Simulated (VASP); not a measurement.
# MnBr2 (R-3m) in VASP: single point with LDA

Aim: the single point of MnBr2 with LDA.

Everything below comes from runs of VASP 6.6.1. Logs are shortened: lines on timing, memory, paths and dates and some standing lists are left out, and cuts for length are marked.

## 1. The cell of the first run

It takes space group R-3m (No. 166, trigonal). Conventional cell: a = 3.739 Å, b = 3.739 Å, c = 18.303 Å, α = 90.00°, β = 90.00°, γ = 120.00°. Within 3.5 Å of Mn (site symmetry -3m) lie 6 Br at 2.62 Å. Br (site symmetry 3m) has 3 Mn at 2.62 Å within 3.5 Å.

## 2. Single point, LDA, collinear spin, ferromagnetic start

File INCAR:

```
SYSTEM = MnBr2
PREC = Accurate ; ENCUT = 520
EDIFF = 1E-7 ; ISMEAR = 0
SIGMA = 0.01 ; LREAL = .FALSE.
LASPH = .TRUE. ; NELM = 150
ALGO = Normal ; ISIF = 2
LWAVE = .FALSE. ; LCHARG = .FALSE.
ISPIN = 2 ; MAGMOM = 4.74 0.15 0.15
LORBIT = 11 ; LMAXMIX = 4
GGA = CA ; NBANDS = 24
```

File KPOINTS:

```
Automatic mesh
0
G
  9 9 9
  0 0 0
```

File POSCAR:

```
MnBr2
1.0
    1.8693144931      1.0792492258      6.1010543490
   -1.8693144931      1.0792492258      6.1010543490
    0.0000000000     -2.1584984516      6.1010543490
Mn Br
1 2
Direct
    1.0000000000      0.0000000000      0.0000000000
    0.7479081737      0.7479081737      0.7479081737
    0.2520918263      0.2520918263      0.2520918263
```

Potentials or basis: VASP PAW LDA potentials, release 64 (Mn_pv, Br).

The run is started by

```
$ cat potpaw_LDA.64/Mn_pv/POTCAR potpaw_LDA.64/Br/POTCAR > POTCAR
$ mpirun -np 1 vasp_std > vasp.out
```

OUTCAR:

```text
SYSTEM = MnBr2
   PREC = Accurate
   ENCUT = 520
   EDIFF = 1E-7
   ISMEAR = 0
   LREAL = .FALSE.
   LASPH = .TRUE.
   NELM = 150
   ISIF = 2
   ISPIN = 2
   LORBIT = 11
   GGA = CA

 ion  position               nearest neighbor table
   1  0.000  0.000  0.000-   2 2.62   2 2.62   3 2.62   3 2.62   2 2.62   3 2.62
   2  0.748  0.748  0.748-   1 2.62   1 2.62   1 2.62
   3  0.252  0.252  0.252-   1 2.62   1 2.62   1 2.62

  LATTYP: Found a trigonal (rhomboedric) cell.
 ALAT       =     6.4716288317
 COS(alpha) =     0.8331341213

  Lattice vectors:

 A1 = (   1.8693144931,   1.0792492258,   6.1010543490)
 A2 = (  -1.8693144931,   1.0792492258,   6.1010543490)
 A3 = (   0.0000000000,  -2.1584984516,   6.1010543490)

Analysis of symmetry for initial positions (statically):
=====================================================================
 Subroutine PRICEL returns:
 Original cell was already a primitive cell.

 Routine SETGRP: Setting up the symmetry group for a
 trigonal (rhombohedral) supercell.

 Subroutine GETGRP returns: Found 12 space group operations
 (whereof 12 operations were pure point group operations)
 out of a pool of 12 trial point group operations.

The static configuration has the point symmetry D_3d.

Analysis of symmetry for dynamics (positions and initial velocities):
=====================================================================
 Subroutine PRICEL returns:
 Original cell was already a primitive cell.

 Routine SETGRP: Setting up the symmetry group for a
 trigonal (rhombohedral) supercell.

 Subroutine GETGRP returns: Found 12 space group operations
 (whereof 12 operations were pure point group operations)
 out of a pool of 12 trial point group operations.

The dynamic configuration has the point symmetry D_3d.

Analysis of structural, dynamic, and magnetic symmetry:
=====================================================================
 Subroutine PRICEL returns:
 Original cell was already a primitive cell.

 Routine SETGRP: Setting up the symmetry group for a
 trigonal (rhombohedral) supercell.

 Subroutine GETGRP returns: Found 12 space group operations
 (whereof 12 operations were pure point group operations)
 out of a pool of 12 trial point group operations.

The overall configuration has the point symmetry D_3d.

 Subroutine INISYM returns: Found 12 space group operations
 (whereof 12 operations are pure point group operations),
 and found     1 'primitive' translations

----------------------------------------------------------------------------------------

                                     Primitive cell

  volume of cell :      73.8517

  direct lattice vectors                    reciprocal lattice vectors
     1.869314493  1.079249226  6.101054349     0.267477731  0.154428340  0.054635365
    -1.869314493  1.079249226  6.101054349    -0.267477731  0.154428340  0.054635365
     0.000000000 -2.158498452  6.101054349     0.000000000 -0.308856681  0.054635365

  length of vectors
     6.471628832  6.471628832  6.471628832     0.313651833  0.313651833  0.313651833

  position of ions in fractional coordinates (direct lattice)
     0.000000000  0.000000000  0.000000000
     0.747908174  0.747908174  0.747908174
     0.252091826  0.252091826  0.252091826

  ion indices of the primitive-cell ions
   primitive index   ion index
                 1           1
                 2           2
                 3           3

----------------------------------------------------------------------------------------

 KPOINTS: Automatic mesh

Automatic generation of k-mesh.
 Grid dimensions read from file:
 generate k-points for:    9    9    9

 Generating k-lattice:

  Cartesian coordinates                     Fractional coordinates (reciprocal lattice)
     0.029719748  0.017158704  0.006070596     0.111111111  0.000000000  0.000000000
    -0.029719748  0.017158704  0.006070596     0.000000000  0.111111111  0.000000000
     0.000000000 -0.034317409  0.006070596     0.000000000  0.000000000  0.111111111

  Length of vectors
     0.034850204  0.034850204  0.034850204

  Shift w.r.t. Gamma in fractional coordinates (k-lattice)
     0.000000000  0.000000000  0.000000000

 Subroutine IBZKPT returns following result:
 ===========================================

 Found     85 irreducible k-points:

 Following reciprocal coordinates:
            Coordinates               Weight
  0.000000  0.000000  0.000000      1.000000
  0.111111  0.000000  0.000000      6.000000
  0.222222  0.000000  0.000000      6.000000
  0.333333  0.000000  0.000000      6.000000
  0.444444  0.000000  0.000000      6.000000
  0.111111  0.111111  0.000000      6.000000
[... 16 lines left out ...]
 -0.333333  0.333333  0.000000      6.000000
  0.444444  0.444444  0.000000      6.000000
 [... further k-points ...]
   k-points           NKPTS =     85   k-points in BZ     NKDIM =     85   number of bands    NBANDS=     24
   number of dos      NEDOS =    301   number of ions     NIONS =      3
   total plane-waves  NPLWV = 110592
   dimension x,y,z NGX =    48 NGY =   48 NGZ =   48
   dimension x,y,z NGXF=    96 NGYF=   96 NGZF=   96
   ions per type =               1   2
   NGX,Y,Z   is equivalent  to a cutoff of  12.33, 12.33, 12.33 a.u.
   NGXF,Y,Z  is equivalent  to a cutoff of  24.66, 24.66, 24.66 a.u.
 SYSTEM =  MnBr2
   PREC   = accura    normal or accurate (medium, high low for compatibility)
   ISTART =      0    job   : 0-new  1-cont  2-samecut
   ICHARG =      2    charge: 1-file 2-atom 10-const
   ISPIN  =      2    spin polarized calculation?
   LNONCOLLINEAR =      F non collinear calculations
   LSORBIT =      F    spin-orbit coupling
   LASPH  =      T    aspherical Exc in radial PAW
   ENCUT  =  520.0 eV  38.22 Ry    6.18 a.u.  12.03 12.03 12.03*2*pi/ulx,y,z
   NELM   =    150;   NELMIN=  2; NELMDL= -5     # of ELM steps
   EDIFF  = 0.1E-06   stopping-criterion for ELM
   LREAL  =      F    real-space projection
   EDIFFG = 0.1E-05   stopping-criterion for IOM
   NSW    =      0    number of steps for IOM
   IBRION =     -1    ionic relax: 0-MD 1-quasi-New 2-CG
   NFREE  =      0    steps in history (QN), initial steepest desc. (CG)
   ISIF   =      2    stress and relaxation
   ISYM   =      2    0-nonsym 1-usesym 2-fastsym
   POTIM  = 0.5000    time-step for ionic-motion
   TEBEG  =    0.0;   TEEND  =   0.0 temperature during run
   PSTRESS=    0.0 pullay stress
   NELECT =      27.0000    total number of electrons
   NUPDOWN=      -1.0000    fix difference up-down
   EMIN   =  10.00;   EMAX   =-10.00  energy-range for DOS
   EFERMI =   0.00;   METHOD = LEGACY
   ISMEAR =     0;   SIGMA  =   0.01  broadening in eV -4-tet -1-fermi 0-gaus
   EFERMI_NEDOS =   21; number of points for ismear=-14 and -15
   IALGO  =     38    algorithm
   IMIX   =      4    mixing-type and parameters
     AMIX     =   0.40;   BMIX     =  1.00
     AMIX_MAG =   1.60;   BMIX_MAG =  1.00
  volume/ion in A,a.u.               =      24.62       166.13
  Fermi-wavevector in a.u.,A,eV,Ry     =   1.170602  2.212117 18.644192  1.370309
  Thomas-Fermi vector in A             =   2.307058
   LORBIT       =     11    0 simple, 1 ext, 2 COOP (PROOUT), +10 PAW based schemes
   GGA     = CA    functional components
   LHFCALC =     F    Hartree Fock is set to
   AEXX    =    0.0000 exact exchange contribution
   IVDW    =     0    specifies the selected vdW correction
   LEPSILON=     F    determine dielectric tensor
   LRPA    =     F    only Hartree local field effects (RPA)
 spin polarized calculation
 Gauss-broadening in eV      SIGMA  =   0.01
  energy-cutoff  :      520.00
  volume of cell :       73.85
 maximum number of plane-waves:      2018
   NGX = 25   NGY = 25   NGZ = 25

 number of electron      27.0000003 magnetization       5.0000010

 Free energy of the ion-electron system (eV)
  ---------------------------------------------------
  ext. energy  EPLUGINS =         0.00000000
  ---------------------------------------------------
  free energy    TOTEN  =       -15.82909729 eV

  energy without entropy =      -15.82909729  energy(sigma->0) =      -15.82909729

 E-fermi :   3.1530     XC(G=0):  -9.6040

 val. band max:        3.0018309772   @ k =   0.4444   0.4444   0.4444
 cond. band min:       3.6386910425   @ k =  -0.4444  -0.4444   0.1111
 fundamental gap:      0.6368600653
 Fermi energy:         3.1529689934

 spin component 1

 k-point     1 :       0.0000    0.0000    0.0000
  band No.  band energies     occupation
      1     -46.5217      1.00000
      2     -46.5217      1.00000
      3     -46.5207      1.00000
      4     -12.9163      1.00000
      5     -12.0817      1.00000
      6      -2.8373      1.00000
[... 16 lines left out ...]
     23      12.7743      0.00000
     24      13.1573      0.00000
[... 598 lines left out ...]
      2     -46.5231      1.00000
      3     -46.5199      1.00000
      4     -12.1412      1.00000
      5     -11.9686      1.00000
      6      -2.9320      1.00000
[... 16 lines left out ...]
     23      14.4990      0.00000
     24      15.8882      0.00000

 [... further k-points ...]

 spin component 2

 k-point     1 :       0.0000    0.0000    0.0000
  band No.  band energies     occupation
      1     -42.2561      1.00000
      2     -42.2561      1.00000
      3     -42.2495      1.00000
      4     -12.7184      1.00000
      5     -11.9139      1.00000
      6      -2.3923      1.00000
[... 16 lines left out ...]
     23      13.4621      0.00000
     24      13.6812      0.00000
[... 598 lines left out ...]
      2     -42.2580      1.00000
      3     -42.2482      1.00000
      4     -11.9692      1.00000
      5     -11.7890      1.00000
      6      -2.4667      1.00000
[... 16 lines left out ...]
     23      14.7444      0.00000
     24      16.3801      0.00000

 [... further k-points ...]
[... 5 lines left out ...]
  --------------------------------------------------------------------------------------
  -------------------------------------------------------------------------------------
  Total       -0.0108844     -0.0108844     -0.0010288      0.0000000     -0.0000000      0.0000000
  in kB       -0.2361323     -0.2361323     -0.0223187      0.0000000     -0.0000000      0.0000000
  external PRESSURE =      -0.1648611 kB  Pullay stress =       0.0000000 kB

 VOLUME and BASIS-vectors are now :
 -----------------------------------------------------------------------------
  energy-cutoff  :      520.00
  volume of cell :       73.85
      direct lattice vectors                 reciprocal lattice vectors
     1.869314493  1.079249226  6.101054349     0.267477731  0.154428340  0.054635365
    -1.869314493  1.079249226  6.101054349    -0.267477731  0.154428340  0.054635365
     0.000000000 -2.158498452  6.101054349     0.000000000 -0.308856681  0.054635365

 POSITION                                       TOTAL-FORCE (eV/Angst)
 -----------------------------------------------------------------------------------
      0.00000      0.00000      0.00000        -0.000000      0.000000      0.000000
      0.00000      0.00000     13.68909         0.000000     -0.000000      0.001995
      0.00000      0.00000      4.61408         0.000000      0.000000     -0.001995
 -----------------------------------------------------------------------------------
    total drift:                               -0.000000     -0.000000     -0.000000

  FREE ENERGIE OF THE ION-ELECTRON SYSTEM (eV)
  ---------------------------------------------------
  free  energy   TOTEN  =       -15.8290972891 eV

  energy  without entropy=      -15.8290972891  energy(sigma->0) =      -15.82909729

 total charge

# of ion       s       p       d       tot
------------------------------------------
    1        0.223   6.177   4.964  11.364
    2        1.615   3.239   0.025   4.879
    3        1.615   3.239   0.025   4.879
--------------------------------------------------
tot          3.452  12.655   5.015  21.122

 magnetization (x)

# of ion       s       p       d       tot
------------------------------------------
    1        0.028   0.023   4.279   4.330
    2        0.009   0.116   0.010   0.135
    3        0.009   0.116   0.010   0.135
--------------------------------------------------
tot          0.046   0.255   4.298   4.599
```

Run time: 8.4 min. Hardware: 1 thread of Intel Xeon Platinum 8259CL at 2.50GHz (Skylake/Cascade Lake), shared host; peak memory 0.42 GiB.

What came out:

```yaml
Free_energy: -15.8291 eV
Pressure: 0.0 GPa
Band_gap_on_the_k_mesh: 0.64 eV (least direct gap 0.69 eV)
Net_moment: 5.00 μB per cell
Site_moments: Mn +4.33; Br +0.14 μB
Valence_electrons_inside_the_program's_atomic_spheres: Mn 11.36; Br 4.88
```

Levels at points of the mesh, in eV from the valence-band top:
Spin up:
| k point | band 13 | band 14 | band 15 | band 16 | band 17 | band 18 | band 19 | band 20 |
| --- | --- | --- | --- | --- | --- | --- | --- | --- |
| (0.00, 0.00, 0.00) | -1.81 | -1.67 | -0.10 | -0.10 | 2.67 | 4.15 | 7.30 | 7.30 |
Spin down:
```csv
k point,band 9,band 10,band 11,band 12,band 13,band 14
"(0.00, 0.00, 0.00)",-1.61,-1.61,-1.49,1.08,1.08,1.30
```

A k mesh can miss the band edges.
